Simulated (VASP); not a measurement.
# MgO (P-6m2) in VASP: a series of runs, part 2 of 3

VASP 6.6.1. The steps go on from the part before.

## (3) Single point, r2SCAN (biaxial strain -0.02, free axes at [-0.00205])

File POSCAR:

```
MgO
1.0
    2.8458232678     -0.0000002796      0.0000000000
   -1.4229113918      2.4645553844      0.0000000000
    0.0000000000      0.0000000000      2.6452718221
Mg O
1 1
Direct
    0.0000000000      0.0000000000      0.0000000000
    0.3333333333      0.6666666667      0.5000000000
```

File INCAR.step1:

```
SYSTEM = MgO
ALGO = Normal
EDIFF = 1E-4
ENCUT = 520
GGA = PE
ISMEAR = 0
LASPH = .True.
LCHARG = .False.
LREAL = .False.
LWAVE = .True.
NBANDS = 11
NELM = 60
PREC = Accurate
SIGMA = 0.02
```

File INCAR.step2:

```
SYSTEM = MgO
ALGO = Normal
EDIFF = 1E-6
ENCUT = 520
ISIF = 2
ISMEAR = 0
ISTART = 1
LASPH = .True.
LCHARG = .False.
LMIXTAU = .True.
LREAL = .False.
LWAVE = .False.
METAGGA = R2SCAN
NBANDS = 11
NELM = 60
PREC = Accurate
SIGMA = 0.02
```

File KPOINTS:

```
k-points
0
Gamma
  9 9 8
  0 0 0
```

Potentials or basis: VASP PAW PBE potentials, release 64 (Mg, O).

On the command line:

```bash
$ cat potpaw_PBE.64/Mg/POTCAR potpaw_PBE.64/O/POTCAR > POTCAR
$ cp INCAR.step1 INCAR
$ mpirun -np 1 vasp_std > vasp.out
$ cp INCAR.step2 INCAR
$ mpirun -np 1 vasp_std > vasp.out
```

OUTCAR:

```text
SYSTEM = MgO
   EDIFF = 1E-6
   ENCUT = 520
   ISIF = 2
   ISMEAR = 0
   ISTART = 1
   LASPH = .True.
   LREAL = .False.
   METAGGA = R2SCAN
   NELM = 60
   PREC = Accurate

 ion  position               nearest neighbor table
   1  0.000  0.000  0.000-   2 2.11   2 2.11   2 2.11   2 2.11   2 2.11   2 2.11
   2  0.333  0.667  0.500-   1 2.11   1 2.11   1 2.11   1 2.11   1 2.11   1 2.11

  LATTYP: Found a hexagonal cell.
 ALAT       =     2.8458232678
 C/A-ratio  =     0.9295277933

  Lattice vectors:

 A1 = (   2.8458232678,  -0.0000002796,   0.0000000000)
 A2 = (  -1.4229113918,   2.4645553844,   0.0000000000)
 A3 = (   0.0000000000,   0.0000000000,   2.6452718221)

Analysis of symmetry for initial positions (statically):
=====================================================================
 Subroutine PRICEL returns:
 Original cell was already a primitive cell.

 Routine SETGRP: Setting up the symmetry group for a
 hexagonal supercell.

 Subroutine GETGRP returns: Found 12 space group operations
 (whereof 12 operations were pure point group operations)
 out of a pool of 24 trial point group operations.

The static configuration has the point symmetry D_3h.

[... 165 lines left out ...]
 cond. band min:       7.8738559350   @ k =   0.0000   0.0000   0.0000
 fundamental gap:      4.3853009951
 Fermi energy:         3.6235456659

 k-point     1 :       0.0000    0.0000    0.0000
  band No.  band energies     occupation
      1     -15.2612      2.00000
      2       2.9287      2.00000
      3       2.9671      2.00000
      4       2.9671      2.00000
      5       7.8739      0.00000
      6      16.5960      0.00000
      7      21.0648      0.00000
      8      21.0648      0.00000
      9      25.7282      0.00000
     10      26.6317      0.00000
     11      28.7238      0.00000
[... 309 lines left out ...]
 k-point    24 :       0.3333    0.3333    0.1250
  band No.  band energies     occupation
      1     -13.7987      2.00000
      2      -0.2809      2.00000
      3      -0.1900      2.00000
      4       2.7396      2.00000
      5      12.9895      0.00000
      6      17.1372      0.00000
      7      17.5456      0.00000
      8      22.6295      0.00000
      9      22.6984      0.00000
     10      27.3393      0.00000
     11      29.8396      0.00000

 [... further k-points ...]
[... 5 lines left out ...]
  --------------------------------------------------------------------------------------
  -------------------------------------------------------------------------------------
  Total        0.9870120      0.9870120     -0.1675888     -0.0000000     -0.0000000      0.0000000
  in kB       85.2346557     85.2346557    -14.4723427     -0.0000000     -0.0000000      0.0000000
  external PRESSURE =      51.9989895 kB  Pullay stress =       0.0000000 kB

 VOLUME and BASIS-vectors are now :
 -----------------------------------------------------------------------------
  energy-cutoff  :      520.00
  volume of cell :       18.55
      direct lattice vectors                 reciprocal lattice vectors
     2.845823268 -0.000000280  0.000000000     0.351392185  0.202876327  0.000000000
    -1.422911392  2.464555384  0.000000000     0.000000040  0.405752722  0.000000000
     0.000000000  0.000000000  2.645271822     0.000000000  0.000000000  0.378032984

 POSITION                                       TOTAL-FORCE (eV/Angst)
 -----------------------------------------------------------------------------------
      0.00000      0.00000      0.00000         0.000000     -0.000000      0.000000
      0.00000      1.64304      1.32264        -0.000000      0.000000      0.000000
 -----------------------------------------------------------------------------------
    total drift:                               -0.000003      0.000002     -0.000000

  FREE ENERGIE OF THE ION-ELECTRON SYSTEM (eV)
  ---------------------------------------------------
  free  energy   TOTEN  =       -15.3957648126 eV

  energy  without entropy=      -15.3957648126  energy(sigma->0) =      -15.39576481
```

OSZICAR.step1:

```text
N       E                     dE             d eps       ncg     rms          rms(c)
DAV:   1     0.136057421231E+02    0.13606E+02   -0.46961E+03  1528   0.649E+02
DAV:   2    -0.123971722301E+02   -0.26003E+02   -0.25616E+02  1555   0.137E+02
DAV:   3    -0.129455946485E+02   -0.54842E+00   -0.54798E+00  1604   0.169E+01
DAV:   4    -0.129468896686E+02   -0.12950E-02   -0.12950E-02  1416   0.951E-01
DAV:   5    -0.129468940039E+02   -0.43353E-05   -0.43353E-05  1488   0.536E-02    0.743E+00
DAV:   6    -0.112225631892E+02    0.17243E+01   -0.92335E+00  1335   0.167E+01    0.226E+00
DAV:   7    -0.111936833081E+02    0.28880E-01   -0.59972E-02  1458   0.222E+00    0.137E+00
DAV:   8    -0.111775512210E+02    0.16132E-01   -0.30577E-02  1371   0.192E+00    0.233E-01
DAV:   9    -0.111772984671E+02    0.25275E-03   -0.30210E-04  1538   0.124E-01    0.161E-01
DAV:  10    -0.111772865075E+02    0.11960E-04   -0.54669E-04  1374   0.176E-01
   1 F= -.11177287E+02 E0= -.11177287E+02  d E =-.150262E-57
```

It took 27 s on 1 thread of Intel Xeon Platinum 8488C (Sapphire Rapids), shared host; peak memory 0.14 GiB.

Results:

```yaml
Free_energy: -15.3958 eV
Pressure: 5.2 GPa
Band_gap_on_the_k_mesh: 4.39 eV, indirect (least direct gap 4.91 eV)
```

Caveat: the PAW data sets were made with another functional, which shifts forces and pressure a little; an odd mesh through Γ misses points on the zone boundary, where band edges often lie.

## (4) Single point, r2SCAN

This run uses another cell than the first one, of 9.68 Å³/atom, 0.966 times its volume.

File POSCAR:

```
MgO
1.0
    2.9039012937     -0.0000002853      0.0000000000
   -1.4519503998      2.5148524331      0.0000000000
    0.0000000000      0.0000000000      2.6506962628
Mg O
1 1
Direct
    0.0000000000      0.0000000000      0.0000000000
    0.3333333333      0.6666666667      0.5000000000
```

File INCAR.step1:

```
SYSTEM = MgO
ALGO = Normal
EDIFF = 1E-4
ENCUT = 520
GGA = PE
ISMEAR = 0
LASPH = .TRUE.
LCHARG = .FALSE.
LREAL = .FALSE.
LWAVE = .TRUE.
NBANDS = 11
NELM = 80
PREC = Accurate
SIGMA = 0.02
```

File INCAR.step2:

```
SYSTEM = MgO
ALGO = Normal
EDIFF = 1E-6
ENCUT = 520
ISIF = 2
ISMEAR = 0
ISTART = 1
LASPH = .TRUE.
LCHARG = .FALSE.
LMIXTAU = .TRUE.
LREAL = .FALSE.
LWAVE = .FALSE.
METAGGA = R2SCAN
NBANDS = 11
NELM = 80
PREC = Accurate
SIGMA = 0.02
```

File KPOINTS:

```
k-points
0
G
  9 9 8
  0 0 0
```

On the command line:

```bash
$ cat potpaw_PBE.64/Mg/POTCAR potpaw_PBE.64/O/POTCAR > POTCAR
$ cp INCAR.step1 INCAR
$ mpirun -np 1 vasp_std > vasp.out
$ cp INCAR.step2 INCAR
$ mpirun -np 1 vasp_std > vasp.out
```

Run time: 26 s. Hardware: 1 thread of Intel Xeon Platinum 8488C (Sapphire Rapids), shared host; peak memory 0.14 GiB.

It converged, with:

```
Free energy            : -15.4130 eV
Pressure               : -1.4 GPa
Band gap on the k mesh : 4.03 eV, indirect (least direct gap 4.45 eV)
```

Stress tensor (GPa, compression positive):
```
-1.30  0.00  0.00
 0.00 -1.30  0.00
 0.00  0.00 -1.61
```

Levels at points of the mesh, in eV from the valence-band top:
```csv
k point,band 1,band 2,band 3,band 4,band 5,band 6,band 7,band 8,band 9
"(0.00, 0.00, 0.00)",-18.57,-0.64,-0.64,-0.42,4.03,13.01,16.89,16.89,21.52
"(0.00, 0.00, 0.50)",-17.45,-5.52,-0.10,-0.10,9.50,10.21,18.85,18.85,19.88
```

Caveat: the PAW data sets were made with another functional, which shifts forces and pressure a little; an odd mesh through Γ misses points on the zone boundary, where band edges often lie.

## (5) Single point, r2SCAN (biaxial strain +0.015, free axes at [0.00128])

File POSCAR:

```
MgO
1.0
    2.9474598131     -0.0000002896      0.0000000000
   -1.4737296558      2.5525752196      0.0000000000
    0.0000000000      0.0000000000      2.6540766838
Mg O
1 1
Direct
    0.0000000000      0.0000000000      0.0000000000
    0.3333333333      0.6666666667      0.5000000000
```

File INCAR.step1:

```
SYSTEM = MgO
ALGO = Normal
EDIFF = 1E-4
ENCUT = 520
GGA = PE
ISMEAR = 0
LASPH = .True.
LCHARG = .False.
LREAL = .False.
LWAVE = .True.
NBANDS = 11
NELM = 100
PREC = Accurate
SIGMA = 0.02
```

File INCAR.step2:

```
SYSTEM = MgO
ALGO = Normal
EDIFF = 1E-6
ENCUT = 520
ISIF = 2
ISMEAR = 0
ISTART = 1
LASPH = .True.
LCHARG = .False.
LMIXTAU = .True.
LREAL = .False.
LWAVE = .False.
METAGGA = R2SCAN
NBANDS = 11
NELM = 100
PREC = Accurate
SIGMA = 0.02
```

File KPOINTS:

```
k-points
0
Gamma
  9 9 8
  0 0 0
```

Potentials or basis: VASP PAW PBE potentials, release 64 (Mg, O).

On the command line:

```bash
$ cat potpaw_PBE.64/Mg/POTCAR potpaw_PBE.64/O/POTCAR > POTCAR
$ cp INCAR.step1 INCAR
$ mpirun -np 1 vasp_std > vasp.out
$ cp INCAR.step2 INCAR
$ mpirun -np 1 vasp_std > vasp.out
```

OUTCAR:

```text
SYSTEM = MgO
   EDIFF = 1E-6
   ENCUT = 520
   ISIF = 2
   ISMEAR = 0
   ISTART = 1
   LASPH = .True.
   LREAL = .False.
   METAGGA = R2SCAN
   NELM = 100
   PREC = Accurate

 ion  position               nearest neighbor table
   1  0.000  0.000  0.000-   2 2.16   2 2.16   2 2.16   2 2.16   2 2.16   2 2.16
   2  0.333  0.667  0.500-   1 2.16   1 2.16   1 2.16   1 2.16   1 2.16   1 2.16

  LATTYP: Found a hexagonal cell.
 ALAT       =     2.9474598131
 C/A-ratio  =     0.9004623819

  Lattice vectors:

 A1 = (   2.9474598131,  -0.0000002896,   0.0000000000)
 A2 = (  -1.4737296558,   2.5525752196,   0.0000000000)
 A3 = (   0.0000000000,   0.0000000000,   2.6540766838)

Analysis of symmetry for initial positions (statically):
=====================================================================
 Subroutine PRICEL returns:
 Original cell was already a primitive cell.

 Routine SETGRP: Setting up the symmetry group for a
 hexagonal supercell.

 Subroutine GETGRP returns: Found 12 space group operations
 (whereof 12 operations were pure point group operations)
 out of a pool of 24 trial point group operations.

The static configuration has the point symmetry D_3h.

Analysis of symmetry for dynamics (positions and initial velocities):
=====================================================================
 Subroutine PRICEL returns:
 Original cell was already a primitive cell.

 Routine SETGRP: Setting up the symmetry group for a
 hexagonal supercell.

 Subroutine GETGRP returns: Found 12 space group operations
 (whereof 12 operations were pure point group operations)
 out of a pool of 24 trial point group operations.

The dynamic configuration has the point symmetry D_3h.

 Subroutine INISYM returns: Found 12 space group operations
 (whereof 12 operations are pure point group operations),
 and found     1 'primitive' translations

----------------------------------------------------------------------------------------

[... 116 lines left out ...]
   LORBIT       =      0    0 simple, 1 ext, 2 COOP (PROOUT), +10 PAW based schemes
   METAGGA = R2SCAN    functional components
   LHFCALC =     F    Hartree Fock is set to
   AEXX    =    0.0000 exact exchange contribution
   IVDW    =     0    specifies the selected vdW correction
   LEPSILON=     F    determine dielectric tensor
   LRPA    =     F    only Hartree local field effects (RPA)
 non-spin polarized calculation
 Gauss-broadening in eV      SIGMA  =   0.02
  energy-cutoff  :      520.00
  volume of cell :       19.97
 maximum number of plane-waves:       550
 NGX is ok and might be reduce to    24
   NGX = 11   NGY = 11   NGZ =  9

 number of electron       7.9999997 magnetization

 Free energy of the ion-electron system (eV)
  ---------------------------------------------------
  ext. energy  EPLUGINS =         0.00000000
  ---------------------------------------------------
  free energy    TOTEN  =       -15.39703782 eV

  energy without entropy =      -15.39703782  energy(sigma->0) =      -15.39703782

 E-fermi :   3.2588     XC(G=0): -11.2289

 val. band max:        3.0625112752   @ k =   0.3333   0.3333   0.0000
 cond. band min:       6.7695131011   @ k =   0.0000   0.0000   0.0000
 fundamental gap:      3.7070018260
 Fermi energy:         3.2587920025

 k-point     1 :       0.0000    0.0000    0.0000
  band No.  band energies     occupation
      1     -15.4512      2.00000
      2       2.2734      2.00000
      3       2.2734      2.00000
      4       2.6757      2.00000
      5       6.7695      0.00000
      6      15.9368      0.00000
      7      19.3806      0.00000
      8      19.3806      0.00000
      9      24.0074      0.00000
     10      25.5013      0.00000
     11      27.0098      0.00000
[... 309 lines left out ...]
 k-point    24 :       0.3333    0.3333    0.1250
  band No.  band energies     occupation
      1     -14.2339      2.00000
      2      -0.6159      2.00000
      3      -0.6104      2.00000
      4       2.4057      2.00000
      5      12.0561      0.00000
      6      15.3584      0.00000
      7      16.5076      0.00000
      8      21.3871      0.00000
      9      21.8902      0.00000
     10      25.5187      0.00000
     11      28.6366      0.00000

 [... further k-points ...]
[... 5 lines left out ...]
  --------------------------------------------------------------------------------------
  -------------------------------------------------------------------------------------
  Total       -0.9465369     -0.9465369     -0.1678457      0.0000000     -0.0000000      0.0000000
  in kB      -75.9465865    -75.9465865    -13.4673147      0.0000000     -0.0000000      0.0000000
  external PRESSURE =     -55.1201626 kB  Pullay stress =       0.0000000 kB

 VOLUME and BASIS-vectors are now :
 -----------------------------------------------------------------------------
  energy-cutoff  :      520.00
  volume of cell :       19.97
      direct lattice vectors                 reciprocal lattice vectors
     2.947459813 -0.000000290  0.000000000     0.339275213  0.195880591  0.000000000
    -1.473729656  2.552575220  0.000000000     0.000000038  0.391761249  0.000000000
     0.000000000  0.000000000  2.654076684     0.000000000  0.000000000  0.376778865

 POSITION                                       TOTAL-FORCE (eV/Angst)
 -----------------------------------------------------------------------------------
      0.00000      0.00000      0.00000         0.000000      0.000000      0.000000
      0.00000      1.70172      1.32704        -0.000000     -0.000000      0.000000
 -----------------------------------------------------------------------------------
    total drift:                               -0.000000      0.000000     -0.000000

  FREE ENERGIE OF THE ION-ELECTRON SYSTEM (eV)
  ---------------------------------------------------
  free  energy   TOTEN  =       -15.3970378204 eV

  energy  without entropy=      -15.3970378204  energy(sigma->0) =      -15.39703782
```

OUTCAR.step1:

```text
SYSTEM = MgO
   EDIFF = 1E-4
   ENCUT = 520
   GGA = PE
   ISMEAR = 0
   LASPH = .True.
   LREAL = .False.
[... 559 lines left out ...]
      0.00000      0.00000      0.00000         0.000000      0.000000      0.000000
      0.00000      1.70172      1.32704         0.000000      0.000000      0.000000
 -----------------------------------------------------------------------------------
    total drift:                                0.000000     -0.000000     -0.000000

  FREE ENERGIE OF THE ION-ELECTRON SYSTEM (eV)
  ---------------------------------------------------
  free  energy   TOTEN  =       -11.2267796998 eV

  energy  without entropy=      -11.2267796998  energy(sigma->0) =      -11.22677970
```

It took 31 s on 1 thread of Intel Xeon Platinum 8488C (Sapphire Rapids), shared host; peak memory 0.14 GiB.

What came out:

```yaml
Free_energy: -15.3970 eV
Pressure: -5.5 GPa
Band_gap_on_the_k_mesh: 3.71 eV, indirect (least direct gap 4.09 eV)
```

Caveat: the PAW data sets were made with another functional, which shifts forces and pressure a little; an odd mesh through Γ misses points on the zone boundary, where band edges often lie.

(Part 2 of 3 ends here.)
